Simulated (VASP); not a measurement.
# TeAs (R-3m) in VASP: notebook

TeAs is run at these levels: PBEsol; tasks: single point.

All numbers are computed with VASP 6.6.1; they aren't measurements. Logs are shortened: lines on timing, memory, paths and dates and some standing lists are left out, and cuts for length are marked.

## 1. The cell of the first run

The structure is trigonal, space group R-3m (No. 166). Conventional cell: a = 3.517 Å, b = 3.517 Å, c = 14.643 Å, α = 90.00°, β = 90.00°, γ = 120.00°. Within 4.2 Å of Te (site symmetry -3m) lie 6 As at 3.17 Å and 6 Te at 3.52 Å. As (site symmetry -3m) has 6 Te at 3.17 Å and 6 As at 3.52 Å within 4.2 Å.

## 2. Single point, PBEsol

Contents of INCAR:

```
SYSTEM = TeAs
  PREC = Accurate
  ENCUT = 520
  EDIFF = 1E-6
  ISMEAR = 0
  SIGMA = 0.15
  LREAL = .FALSE.
  LASPH = .TRUE.
  NELM = 60
  ALGO = Normal
  ISIF = 2
  LWAVE = .FALSE.
  LCHARG = .FALSE.
  GGA = PS
  NBANDS = 12
```

Contents of KPOINTS:

```
Automatic mesh
0
G
  16 16 16
  0 0 0
```

Contents of POSCAR:

```
TeAs
1.0
    1.1603944455      3.6469539715      3.6469539715
    3.6469539715      1.1603944455      3.6469539715
    3.6469539715      3.6469539715      1.1603944455
Te As
1 1
Direct
    0.5000000000      0.5000000000      0.5000000000
    0.0000000000      0.0000000000      0.0000000000
```

Potentials or basis: VASP PAW PBE potentials, release 64 (Te, As).

Run with:

```console
$ cat potpaw_PBE.64/Te/POTCAR potpaw_PBE.64/As/POTCAR > POTCAR
$ mpirun -np 1 vasp_std > vasp.out
```

OUTCAR:

```text
SYSTEM = TeAs
   PREC = Accurate
   ENCUT = 520
   EDIFF = 1E-6
   ISMEAR = 0
   LREAL = .FALSE.
   LASPH = .TRUE.
   NELM = 60
   ISIF = 2
   GGA = PS

 ion  position               nearest neighbor table
   1  0.500  0.500  0.500-   2 3.17   2 3.17   2 3.17   2 3.17   2 3.17   2 3.17
   2  0.000  0.000  0.000-   1 3.17   1 3.17   1 3.17   1 3.17   1 3.17   1 3.17

  LATTYP: Found a trigonal (rhomboedric) cell.
 ALAT       =     5.2864980667
 COS(alpha) =     0.7787610620

  Lattice vectors:

 A1 = (   1.1603944455,   3.6469539715,   3.6469539715)
 A2 = (   3.6469539715,   1.1603944455,   3.6469539715)
 A3 = (   3.6469539715,   3.6469539715,   1.1603944455)

Analysis of symmetry for initial positions (statically):
=====================================================================
 Subroutine PRICEL returns:
 Original cell was already a primitive cell.

 Routine SETGRP: Setting up the symmetry group for a
 trigonal (rhombohedral) supercell.

 Subroutine GETGRP returns: Found 12 space group operations
 (whereof 12 operations were pure point group operations)
 out of a pool of 12 trial point group operations.

The static configuration has the point symmetry D_3d.

Analysis of symmetry for dynamics (positions and initial velocities):
=====================================================================
 Subroutine PRICEL returns:
 Original cell was already a primitive cell.

 Routine SETGRP: Setting up the symmetry group for a
 trigonal (rhombohedral) supercell.

 Subroutine GETGRP returns: Found 12 space group operations
 (whereof 12 operations were pure point group operations)
 out of a pool of 12 trial point group operations.

The dynamic configuration has the point symmetry D_3d.

 Subroutine INISYM returns: Found 12 space group operations
 (whereof 12 operations are pure point group operations),
 and found     1 'primitive' translations

----------------------------------------------------------------------------------------

                                     Primitive cell

  volume of cell :      52.2728

  direct lattice vectors                    reciprocal lattice vectors
     1.160394445  3.646953971  3.646953971    -0.228680410  0.173481690  0.173481690
     3.646953971  1.160394445  3.646953971     0.173481690 -0.228680410  0.173481690
     3.646953971  3.646953971  1.160394445     0.173481690  0.173481690 -0.228680410

  length of vectors
     5.286498067  5.286498067  5.286498067     0.335390106  0.335390106  0.335390106

  position of ions in fractional coordinates (direct lattice)
     0.500000000  0.500000000  0.500000000
     0.000000000  0.000000000  0.000000000

  ion indices of the primitive-cell ions
   primitive index   ion index
                 1           1
                 2           2

----------------------------------------------------------------------------------------

 KPOINTS: Automatic mesh

Automatic generation of k-mesh.
 Grid dimensions read from file:
 generate k-points for:   16   16   16

 Generating k-lattice:

  Cartesian coordinates                     Fractional coordinates (reciprocal lattice)
    -0.014292526  0.010842606  0.010842606     0.062500000 -0.000000000 -0.000000000
     0.010842606 -0.014292526  0.010842606    -0.000000000  0.062500000 -0.000000000
     0.010842606  0.010842606 -0.014292526    -0.000000000 -0.000000000  0.062500000

  Length of vectors
     0.020961882  0.020961882  0.020961882

  Shift w.r.t. Gamma in fractional coordinates (k-lattice)
     0.000000000  0.000000000  0.000000000

 Subroutine IBZKPT returns following result:
 ===========================================

 Found    417 irreducible k-points:

 Following reciprocal coordinates:
            Coordinates               Weight
  0.000000  0.000000  0.000000      1.000000
  0.062500  0.000000 -0.000000      6.000000
  0.125000  0.000000 -0.000000      6.000000
  0.187500  0.000000  0.000000      6.000000
  0.250000  0.000000 -0.000000      6.000000
  0.312500  0.000000  0.000000      6.000000
[... 16 lines left out ...]
 -0.125000  0.062500 -0.000000     12.000000
 -0.062500  0.062500  0.000000      6.000000
 [... further k-points ...]
   k-points           NKPTS =    417   k-points in BZ     NKDIM =    417   number of bands    NBANDS=     12
   number of dos      NEDOS =    301   number of ions     NIONS =      2
   total plane-waves  NPLWV =  64000
   dimension x,y,z NGX =    40 NGY =   40 NGZ =   40
   dimension x,y,z NGXF=    80 NGYF=   80 NGZF=   80
   ions per type =               1   1
   NGX,Y,Z   is equivalent  to a cutoff of  12.58, 12.58, 12.58 a.u.
   NGXF,Y,Z  is equivalent  to a cutoff of  25.16, 25.16, 25.16 a.u.
 SYSTEM =  TeAs
   PREC   = accura    normal or accurate (medium, high low for compatibility)
   ISTART =      0    job   : 0-new  1-cont  2-samecut
   ICHARG =      2    charge: 1-file 2-atom 10-const
   ISPIN  =      1    spin polarized calculation?
   LNONCOLLINEAR =      F non collinear calculations
   LSORBIT =      F    spin-orbit coupling
   LASPH  =      T    aspherical Exc in radial PAW
   ENCUT  =  520.0 eV  38.22 Ry    6.18 a.u.   9.83  9.83  9.83*2*pi/ulx,y,z
   NELM   =     60;   NELMIN=  2; NELMDL= -5     # of ELM steps
   EDIFF  = 0.1E-05   stopping-criterion for ELM
   LREAL  =      F    real-space projection
   EDIFFG = 0.1E-04   stopping-criterion for IOM
   NSW    =      0    number of steps for IOM
   IBRION =     -1    ionic relax: 0-MD 1-quasi-New 2-CG
   NFREE  =      0    steps in history (QN), initial steepest desc. (CG)
   ISIF   =      2    stress and relaxation
   ISYM   =      2    0-nonsym 1-usesym 2-fastsym
   POTIM  = 0.5000    time-step for ionic-motion
   TEBEG  =    0.0;   TEEND  =   0.0 temperature during run
   PSTRESS=    0.0 pullay stress
   NELECT =      11.0000    total number of electrons
   NUPDOWN=      -1.0000    fix difference up-down
   EMIN   =  10.00;   EMAX   =-10.00  energy-range for DOS
   EFERMI =   0.00;   METHOD = LEGACY
   ISMEAR =     0;   SIGMA  =   0.15  broadening in eV -4-tet -1-fermi 0-gaus
   EFERMI_NEDOS =   21; number of points for ismear=-14 and -15
   IALGO  =     38    algorithm
   IMIX   =      4    mixing-type and parameters
     AMIX     =   0.40;   BMIX     =  1.00
     AMIX_MAG =   1.60;   BMIX_MAG =  1.00
  volume/ion in A,a.u.               =      26.14       176.38
  Fermi-wavevector in a.u.,A,eV,Ry     =   0.973749  1.840120 12.900881  0.948188
  Thomas-Fermi vector in A             =   2.104154
   LORBIT       =      0    0 simple, 1 ext, 2 COOP (PROOUT), +10 PAW based schemes
   GGA     = PS    functional components
   LHFCALC =     F    Hartree Fock is set to
   AEXX    =    0.0000 exact exchange contribution
   IVDW    =     0    specifies the selected vdW correction
   LEPSILON=     F    determine dielectric tensor
   LRPA    =     F    only Hartree local field effects (RPA)
 non-spin polarized calculation
 Gauss-broadening in eV      SIGMA  =   0.15
  energy-cutoff  :      520.00
  volume of cell :       52.27
 maximum number of plane-waves:      1434
   NGX = 19   NGY = 19   NGZ = 19

 number of electron      11.0000000 magnetization

 Free energy of the ion-electron system (eV)
  ---------------------------------------------------
  ext. energy  EPLUGINS =         0.00000000
  ---------------------------------------------------
  free energy    TOTEN  =        -7.64117034 eV

  energy without entropy =       -7.62232431  energy(sigma->0) =       -7.63174733

 E-fermi :   6.0359     XC(G=0): -10.0518

 val. band max:        6.0351642987   @ k =   0.2500   0.1875   0.1250
 cond. band min:       6.0364215617   @ k =  -0.2500   0.3750   0.1250
 fundamental gap:      0.0012572630
 Fermi energy:         6.0359472031

 k-point     1 :       0.0000    0.0000    0.0000
  band No.  band energies     occupation
      1      -7.7078      2.00000
      2      -3.2977      2.00000
      3       0.6432      2.00000
      4       6.9743      0.00000
      5       6.9743      0.00000
      6       8.9805      0.00000
      7       8.9805      0.00000
      8      10.4909      0.00000
      9      11.9033      0.00000
     10      14.3150      0.00000
     11      14.3150      0.00000
     12      15.2755      0.00000

 k-point     2 :       0.0625    0.0000   -0.0000
  band No.  band energies     occupation
      1      -7.6510      2.00000
      2      -3.2855      2.00000
      3       0.7179      2.00000
      4       6.5756      0.00000
      5       6.9108      0.00000
      6       8.6373      0.00000
      7       8.8374      0.00000
      8      10.2668      0.00000
      9      12.2497      0.00000
     10      13.8665      0.00000
     11      14.5041      0.00000
     12      15.3750      0.00000

 k-point     3 :       0.1250    0.0000   -0.0000
  band No.  band energies     occupation
      1      -7.4813      2.00000
      2      -3.2535      2.00000
      3       0.9390      2.00000
      4       5.6550      1.99967
      5       6.7423      0.00000
      6       7.8011      0.00000
      7       8.4704      0.00000
      8       9.7160      0.00000
      9      12.5738      0.00000
     10      13.7276      0.00000
     11      15.0359      0.00000
     12      15.5163      0.00000
[... 286 lines left out ...]
 k-point    23 :      -0.1250    0.0625   -0.0000
  band No.  band energies     occupation
      1      -7.3278      2.00000
      2      -3.1582      2.00000
      3       1.0569      2.00000
      4       5.1072      2.00000
      5       6.3842      0.00102
      6       7.0534      0.00000
      7       8.0308      0.00000
      8       9.7081      0.00000
      9      12.5950      0.00000
     10      13.7020      0.00000
     11      15.5086      0.00000
     12      16.0100      0.00000

 k-point    24 :      -0.0625    0.0625    0.0000
  band No.  band energies     occupation
      1      -7.5450      2.00000
      2      -3.2259      2.00000
      3       0.8148      2.00000
      4       6.0094      1.19751
      5       6.6914      0.00000
      6       7.9845      0.00000
      7       8.5920      0.00000
      8      10.0479      0.00000
      9      12.7452      0.00000
     10      13.3315      0.00000
     11      14.9488      0.00000
     12      15.5243      0.00000

 [... further k-points ...]

------------------------ aborting loop because EDIFF is reached ----------------------------------------

  FORCE on cell =-STRESS in cart. coord.  units (eV):
  Direction    XX          YY          ZZ          XY          YZ          ZX
  --------------------------------------------------------------------------------------
  -------------------------------------------------------------------------------------
  Total       -2.3338753     -2.3338753     -2.3338753     -1.1146911     -1.1146911     -1.1146911
  in kB      -71.5340356    -71.5340356    -71.5340356    -34.1656444    -34.1656444    -34.1656444
  external PRESSURE =     -71.5340356 kB  Pullay stress =       0.0000000 kB

 VOLUME and BASIS-vectors are now :
 -----------------------------------------------------------------------------
  energy-cutoff  :      520.00
  volume of cell :       52.27
      direct lattice vectors                 reciprocal lattice vectors
     1.160394445  3.646953971  3.646953971    -0.228680410  0.173481690  0.173481690
     3.646953971  1.160394445  3.646953971     0.173481690 -0.228680410  0.173481690
     3.646953971  3.646953971  1.160394445     0.173481690  0.173481690 -0.228680410

 POSITION                                       TOTAL-FORCE (eV/Angst)
 -----------------------------------------------------------------------------------
      4.22715      4.22715      4.22715         0.000000      0.000000      0.000000
      0.00000      0.00000      0.00000        -0.000000     -0.000000     -0.000000
 -----------------------------------------------------------------------------------
    total drift:                                0.000000     -0.000000     -0.000000

  FREE ENERGIE OF THE ION-ELECTRON SYSTEM (eV)
  ---------------------------------------------------
  free  energy   TOTEN  =        -7.6411703405 eV

  energy  without entropy=       -7.6223243096  energy(sigma->0) =       -7.63174733
```

Run time: 6.8 min. Hardware: 1 thread of Intel Xeon Platinum 8488C (Sapphire Rapids), shared host; peak memory 0.46 GiB.

Results:

```
Free energy            : -7.6412 eV
Pressure               : -7.2 GPa
Band gap on the k mesh : zero (an odd number of electrons rules out a gap without spin polarisation)
```

Caveat: the cell stands under tension; the PAW data sets were made with another functional, which shifts forces and pressure a little; spin-orbit coupling is left out, which moves the levels of the heavy elements.

(Continued in part 2 of 3.)
